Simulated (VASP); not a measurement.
# CuSi31 (a cell with a defect) in VASP: a series of runs

Runs on CuSi31 (a cell with a defect). Level: r2SCAN. Tasks: single point.

Program: VASP 6.6.1. These are calculated values, not measurements. Logs are shortened: lines on timing, memory, paths and dates and some standing lists are left out, and cuts for length are marked.

### Step 1. The cell of the first run

The cell holds a defect, 32 atoms: a = 9.474 Å, b = 9.474 Å, c = 9.474 Å, α = 109.47°, β = 109.47°, γ = 109.47°.

### Step 2. Single point, r2SCAN

Contents of POSCAR:

```
CuSi31
1.0
   -5.4697269702      5.4697269702      5.4697269702
    5.4697269702     -5.4697269702      5.4697269702
    5.4697269702      5.4697269702     -5.4697269702
Si Cu
31 1
Direct
   -0.0020138439     -0.0013588183      0.2468044282
   -0.0020071968      0.2474199022     -0.0019976349
    0.0039180000      0.5014931269      0.7498642710
    0.0039324193      0.7504604699      0.5008195404
    0.2577537068      0.0082416957      0.0076411057
    0.2519884921      0.2503235407      0.7526474428
    0.2466762978      0.4843171168      0.4836276700
    0.2519609331      0.7532009637      0.2496363107
    0.5008432744     -0.0075733854      0.7487291018
    0.5012840417      0.2625244749      0.5161302250
    0.5013439407      0.5169251930      0.2621097182
    0.5008240115      0.7493083494     -0.0082623806
    0.7498610855      0.0021647956      0.4985695426
    0.7439238219      0.2513039570      0.2506958640
    0.7498029996      0.4991785602      0.0015114991
    0.7549715662      0.7380322735      0.7373094482
    0.0008857585      0.0003149770      0.4996839242
   -0.0111202061      0.2457784763      0.2451349568
    0.0008378732      0.5002735414     -0.0003089496
    0.0128546514      0.7575225657      0.7568762861
    0.2555076855      0.0088880125      0.2579184715
    0.2555823154      0.2585821755      0.0084287111
    0.2511439077      0.4967383737      0.7415980703
    0.2511914594      0.7422778187      0.4961240880
    0.5008281227      0.0003210186     -0.0002921922
    0.5008878623      0.2430599091      0.7544243244
    0.5009288476      0.7551061364      0.2424407295
    0.7504270878     -0.0082608772      0.7456440867
    0.7465233418      0.2542787586      0.5033802527
    0.7464790327      0.5039821402      0.2536806040
    0.7504197531      0.7462778308     -0.0089456783
    0.5003629020      0.4998867087      0.4993770894
```

Contents of INCAR.step1:

```
SYSTEM = CuSi31
ALGO = Normal
EDIFF = 1E-5
ENCUT = 580
GGA = PE
GGA_COMPAT = .False.
ISMEAR = -1
LASPH = .True.
LCHARG = .False.
LREAL = Auto
LWAVE = .True.
NBANDS = 90
NELECT = 136.0
NELM = 120
PREC = Accurate
SIGMA = 0.01
```

Contents of INCAR.step2:

```
SYSTEM = CuSi31
ALGO = Normal
EDIFF = 1E-6
ENCUT = 580
GGA_COMPAT = .False.
ISIF = 2
ISMEAR = -1
ISTART = 1
LASPH = .True.
LCHARG = .False.
LMIXTAU = .True.
LREAL = Auto
LWAVE = .False.
METAGGA = R2SCAN
NBANDS = 90
NELECT = 136.0
NELM = 120
PREC = Accurate
SIGMA = 0.01
```

Contents of KPOINTS:

```
Automatic mesh
0
Gamma
  1 1 1
  0.25 0.25 0.25
```

Potentials or basis: VASP PAW PBE potentials, release 64 (Si, Cu).

On the command line:

```
$ cat potpaw_PBE.64/Si/POTCAR potpaw_PBE.64/Cu/POTCAR > POTCAR
$ cp INCAR.step1 INCAR
$ mpirun -np 1 vasp_std > vasp.out
$ cp INCAR.step2 INCAR
$ mpirun -np 1 vasp_std > vasp.out
```

OUTCAR:

```text
SYSTEM = CuSi31
   EDIFF = 1E-6
   ENCUT = 580
   ISIF = 2
   ISMEAR = -1
   ISTART = 1
   LASPH = .True.
   LREAL = Auto
   METAGGA = R2SCAN
   NELECT = 136.0
   NELM = 120
   PREC = Accurate

 ion  position               nearest neighbor table
   1  0.998  0.999  0.247-  21 2.37  18 2.38  17 2.38  31 2.39
   2  0.998  0.247  0.998-  22 2.37  18 2.38  19 2.38  28 2.39
   3  0.004  0.501  0.750-  29 2.37  20 2.38  19 2.38  23 2.38
   4  0.004  0.750  0.501-  30 2.37  20 2.38  17 2.38  24 2.38
   5  0.258  0.008  0.008-  25 2.35  20 2.36  22 2.38  21 2.38
   6  0.252  0.250  0.753-  23 2.37  26 2.38  17 2.38  22 2.39
[... 24 lines left out ...]
  31  0.750  0.746  0.991-  15 2.37  12 2.38   1 2.39  16 2.39
  32  0.500  0.500  0.499-   7 2.31  10 2.31  11 2.31  16 2.31

  LATTYP: Found a body centered cubic cell.
 ALAT       =    10.9394539404

  Lattice vectors:

 A1 = (  -5.4697269702,   5.4697269702,   5.4697269702)
 A2 = (   5.4697269702,  -5.4697269702,   5.4697269702)
 A3 = (   5.4697269702,   5.4697269702,  -5.4697269702)

Analysis of symmetry for initial positions (statically):
=====================================================================
 Subroutine PRICEL returns:
 Original cell was already a primitive cell.

 Routine SETGRP: Setting up the symmetry group for a
 body centered cubic supercell.

 Subroutine GETGRP returns: Found  1 space group operations
 (whereof  1 operations were pure point group operations)
 out of a pool of 48 trial point group operations.

The static configuration has the point symmetry C_1 .

Analysis of symmetry for dynamics (positions and initial velocities):
=====================================================================
 Subroutine PRICEL returns:
 Original cell was already a primitive cell.

 Routine SETGRP: Setting up the symmetry group for a
 body centered cubic supercell.

 Subroutine GETGRP returns: Found  1 space group operations
 (whereof  1 operations were pure point group operations)
 out of a pool of 48 trial point group operations.

The dynamic configuration has the point symmetry C_1 .

 Subroutine INISYM returns: Found  1 space group operations
 (whereof  1 operations are pure point group operations),
 and found     1 'primitive' translations

----------------------------------------------------------------------------------------

                                     Primitive cell

  volume of cell :     654.5713

  direct lattice vectors                    reciprocal lattice vectors
    -5.469726970  5.469726970  5.469726970     0.000000000  0.091412241  0.091412241
     5.469726970 -5.469726970  5.469726970     0.091412241  0.000000000  0.091412241
     5.469726970  5.469726970 -5.469726970     0.091412241  0.091412241  0.000000000

  length of vectors
     9.473845016  9.473845016  9.473845016     0.129276431  0.129276431  0.129276431

  position of ions in fractional coordinates (direct lattice)
     0.997986156  0.998641182  0.246804428
     0.997992803  0.247419902  0.998002365
     0.003918000  0.501493127  0.749864271
     0.003932419  0.750460470  0.500819540
     0.257753707  0.008241696  0.007641106
     0.251988492  0.250323541  0.752647443
[... 24 lines left out ...]
     0.750419753  0.746277831  0.991054322
     0.500362902  0.499886709  0.499377089

  ion indices of the primitive-cell ions
   primitive index   ion index
                 1           1
                 2           2
                 3           3
                 4           4
                 5           5
                 6           6
[... 24 lines left out ...]
                31          31
                32          32

----------------------------------------------------------------------------------------

 KPOINTS: Automatic mesh

Automatic generation of k-mesh.
 Grid dimensions read from file:
 generate k-points for:    1    1    1

 Generating k-lattice:

  Cartesian coordinates                     Fractional coordinates (reciprocal lattice)
     0.000000000  0.091412241  0.091412241     1.000000000  0.000000000  0.000000000
     0.091412241  0.000000000  0.091412241     0.000000000  1.000000000  0.000000000
     0.091412241  0.091412241  0.000000000     0.000000000  0.000000000  1.000000000

  Length of vectors
     0.129276431  0.129276431  0.129276431

  Shift w.r.t. Gamma in fractional coordinates (k-lattice)
     0.250000000  0.250000000  0.250000000

 Subroutine IBZKPT returns following result:
 ===========================================

 Found      1 irreducible k-points:

 Following reciprocal coordinates:
            Coordinates               Weight
  0.250000  0.250000  0.250000      2.000000
   k-points           NKPTS =      1   k-points in BZ     NKDIM =      1   number of bands    NBANDS=     90
   number of dos      NEDOS =    301   number of ions     NIONS =     32
   total plane-waves  NPLWV = 512000
   dimension x,y,z NGX =    80 NGY =   80 NGZ =   80
   dimension x,y,z NGXF=   160 NGYF=  160 NGZF=  160
   ions per type =              31   1
   NGX,Y,Z   is equivalent  to a cutoff of  14.04, 14.04, 14.04 a.u.
   NGXF,Y,Z  is equivalent  to a cutoff of  28.08, 28.08, 28.08 a.u.
 SYSTEM =  CuSi31
   PREC   = accura    normal or accurate (medium, high low for compatibility)
   ISTART =      1    job   : 0-new  1-cont  2-samecut
   ICHARG =      0    charge: 1-file 2-atom 10-const
   ISPIN  =      1    spin polarized calculation?
   LNONCOLLINEAR =      F non collinear calculations
   LSORBIT =      F    spin-orbit coupling
   LASPH  =      T    aspherical Exc in radial PAW
   ENCUT  =  580.0 eV  42.63 Ry    6.53 a.u.  18.60 18.60 18.60*2*pi/ulx,y,z
   NELM   =    120;   NELMIN=  2; NELMDL=  0     # of ELM steps
   EDIFF  = 0.1E-05   stopping-criterion for ELM
   LREAL  =      T    real-space projection
   EDIFFG = 0.1E-04   stopping-criterion for IOM
   NSW    =      0    number of steps for IOM
   IBRION =     -1    ionic relax: 0-MD 1-quasi-New 2-CG
   NFREE  =      0    steps in history (QN), initial steepest desc. (CG)
   ISIF   =      2    stress and relaxation
   ISYM   =      2    0-nonsym 1-usesym 2-fastsym
   POTIM  = 0.5000    time-step for ionic-motion
   TEBEG  =    0.0;   TEEND  =   0.0 temperature during run
   PSTRESS=    0.0 pullay stress
   NELECT =     136.0000    total number of electrons
   NUPDOWN=      -1.0000    fix difference up-down
   EMIN   =  10.00;   EMAX   =-10.00  energy-range for DOS
   EFERMI =   0.00;   METHOD = LEGACY
   ISMEAR =    -1;   SIGMA  =   0.01  broadening in eV -4-tet -1-fermi 0-gaus
   EFERMI_NEDOS =   21; number of points for ismear=-14 and -15
   IALGO  =     38    algorithm
   IMIX   =      4    mixing-type and parameters
     AMIX     =   0.40;   BMIX     =  1.00
     AMIX_MAG =   1.60;   BMIX_MAG =  1.00
  volume/ion in A,a.u.               =      20.46       138.04
  Fermi-wavevector in a.u.,A,eV,Ry     =   0.969621  1.832319 12.791728  0.940165
  Thomas-Fermi vector in A             =   2.099689
   LORBIT       =      0    0 simple, 1 ext, 2 COOP (PROOUT), +10 PAW based schemes
   METAGGA = R2SCAN    functional components
   LHFCALC =     F    Hartree Fock is set to
   AEXX    =    0.0000 exact exchange contribution
   IVDW    =     0    specifies the selected vdW correction
   LEPSILON=     F    determine dielectric tensor
   LRPA    =     F    only Hartree local field effects (RPA)
 non-spin polarized calculation
  energy-cutoff  :      580.00
  volume of cell :      654.57
 maximum number of plane-waves:     20736
 NGX is ok and might be reduce to    80
   NGX = 37   NGY = 37   NGZ = 37

 number of electron     135.9999998 magnetization

 Free energy of the ion-electron system (eV)
  ---------------------------------------------------
  ext. energy  EPLUGINS =         0.00000000
  ---------------------------------------------------
  free energy    TOTEN  =      -272.44588048 eV

  energy without entropy =     -272.44588047  energy(sigma->0) =     -272.44588048

 E-fermi :   5.7715     XC(G=0):  -9.8129

 val. band max:        5.5856683567   @ k =   0.2500   0.2500   0.2500
 cond. band min:       5.9511261593   @ k =   0.2500   0.2500   0.2500
 fundamental gap:      0.3654578026
 Fermi energy:         5.7714571168

 k-point     1 :       0.2500    0.2500    0.2500
  band No.  band energies     occupation
      1      -6.1424      2.00000
      2      -6.1150      2.00000
      3      -6.1149      2.00000
      4      -5.8316      2.00000
      5      -4.2056      2.00000
      6      -4.1759      2.00000
[... 72 lines left out ...]
     79       7.4114      0.00000
     80       7.4204      0.00000
 [bands above 80 left out]

------------------------ aborting loop because EDIFF is reached ----------------------------------------

  FORCE on cell =-STRESS in cart. coord.  units (eV):
  Direction    XX          YY          ZZ          XY          YZ          ZX
  --------------------------------------------------------------------------------------
  -------------------------------------------------------------------------------------
  Total       -6.0341538      7.1406276      7.1408006     -0.1730456     -0.0077554     -0.1121351
  in kB      -14.7696439     17.4779315     17.4783549     -0.4235593     -0.0189826     -0.2744703
  external PRESSURE =       6.7288808 kB  Pullay stress =       0.0000000 kB

 VOLUME and BASIS-vectors are now :
 -----------------------------------------------------------------------------
  energy-cutoff  :      580.00
  volume of cell :      654.57
      direct lattice vectors                 reciprocal lattice vectors
    -5.469726970  5.469726970  5.469726970     0.000000000  0.091412241  0.091412241
     5.469726970 -5.469726970  5.469726970     0.091412241  0.000000000  0.091412241
     5.469726970  5.469726970 -5.469726970     0.091412241  0.091412241  0.000000000

 POSITION                                       TOTAL-FORCE (eV/Angst)
 -----------------------------------------------------------------------------------
      1.35354      1.34637      9.57105        -0.003192     -0.006504     -0.000780
      1.35337      9.56423      1.35327        -0.003057     -0.001172     -0.006726
      6.82315      1.37995     -1.33709        -0.000546     -0.007623      0.001870
      6.82265     -1.34396      1.38698         0.001725      0.002755     -0.007869
     -1.32297      1.40656      1.41313        -0.015877     -0.004862     -0.006010
      4.10767      4.12588     -1.36927         0.001955      0.007184      0.000843
[... 24 lines left out ...]
      5.39814      5.44345      2.76573         0.003639      0.012030     -0.013968
      2.72885      2.73406      2.73964         0.005120      0.009473      0.016116
 -----------------------------------------------------------------------------------
    total drift:                                0.004271     -0.005162      0.002284

  FREE ENERGIE OF THE ION-ELECTRON SYSTEM (eV)
  ---------------------------------------------------
  free  energy   TOTEN  =      -272.4458804847 eV

  energy  without entropy=     -272.4458804725  energy(sigma->0) =     -272.44588048
```

Run time: 6.9 min. Hardware: 1 thread of Intel Xeon 6975P-C (Granite Rapids), shared host; peak memory 1.1 GiB.

Results:

| Property | Result |
| --- | --- |
| Free energy | -272.4459 eV |
| Largest force | 0.034 eV/Å |

Forces in eV/Å, atoms in the order of the input:
```
Si  -0.003 -0.007 -0.001
Si  -0.003 -0.001 -0.007
Si  -0.001 -0.008  0.002
Si   0.002  0.003 -0.008
Si  -0.016 -0.005 -0.006
Si   0.002  0.007  0.001
Si  -0.015 -0.017 -0.021
Si   0.003  0.002  0.003
Si   0.013 -0.005  0.007
Si   0.009  0.009 -0.025
Si   0.004 -0.025  0.006
Si   0.013  0.007 -0.005
Si  -0.001 -0.005 -0.005
Si  -0.012  0.004  0.005
Si   0.001 -0.004 -0.007
Si  -0.007  0.013  0.008
Si   0.001  0.000  0.003
Si   0.000  0.025  0.024
Si   0.000  0.002  0.002
Si   0.005 -0.021 -0.018
Si   0.001 -0.020 -0.008
Si   0.000 -0.013 -0.016
Si   0.001  0.023 -0.006
Si  -0.001 -0.006  0.022
Si  -0.002  0.000  0.000
Si  -0.002 -0.019  0.024
Si  -0.001  0.022 -0.019
Si   0.004 -0.013  0.010
Si  -0.002  0.008  0.022
Si  -0.002  0.022  0.010
Si   0.004  0.012 -0.014
Cu   0.005  0.009  0.016
```

Caveat: the k points lie up to 0.81 Å⁻¹ apart; the cell carries a net charge on a neutralising background, which shifts energy and pressure; the cell is charged against a uniform background, so pressure and absolute levels hang on convention; the PAW data sets were made with another functional, which shifts forces and pressure a little.

(Continued in part 2 of 2.)
